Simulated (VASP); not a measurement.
NdSb, 2 atoms in the cell. It takes space group Fm-3m (No. 225, cubic). Conventional cell: a = 6.338 Å, b = 6.338 Å, c = 6.338 Å, α = 90.00°, β = 90.00°, γ = 90.00°. Nd (site symmetry m-3m) is surrounded by 6 Sb at 3.17 Å. Around Sb (site symmetry m-3m) lie 6 Nd at 3.17 Å. 

* Program: VASP 6.6.1
* Task: relaxation of cell and atoms
* Functional: PBE
* Potentials or basis: VASP PAW PBE potentials, release 64 (Nd_3, Sb), 4f in core
* Cutoff: 680 eV
* k mesh: 7 × 7 × 7
* Occupations: fermi-dirac, width 0.05 eV
* Spin: collinear spin, ferromagnetic start
* Starting moments: [3.0, 0.0] μB
* Further INCAR settings: ALGO = Normal; EDIFF = 1e-07; IBRION = 2; EDIFFG = -0.01; NSW = 60; ISIF = 3

Potentials or basis: VASP PAW PBE potentials, release 64 (Nd_3, Sb), 4f in core.

Run with:

```console
$ cat potpaw_PBE.64/Nd_3/POTCAR potpaw_PBE.64/Sb/POTCAR > POTCAR
$ mpirun -np 1 vasp_std > vasp.out
```

Hardware: 1 thread of Intel(R) Xeon(R) 6975P-C (Granite Rapids), with other jobs on the host.

Question: How long does it take, and how much memory?

Answer: It took 2.2 min on 1 thread of Intel(R) Xeon(R) 6975P-C (Granite Rapids), on a shared host, peak memory 0.31 GiB. Counts: scf iterations 39, k points 20, ion steps 3.
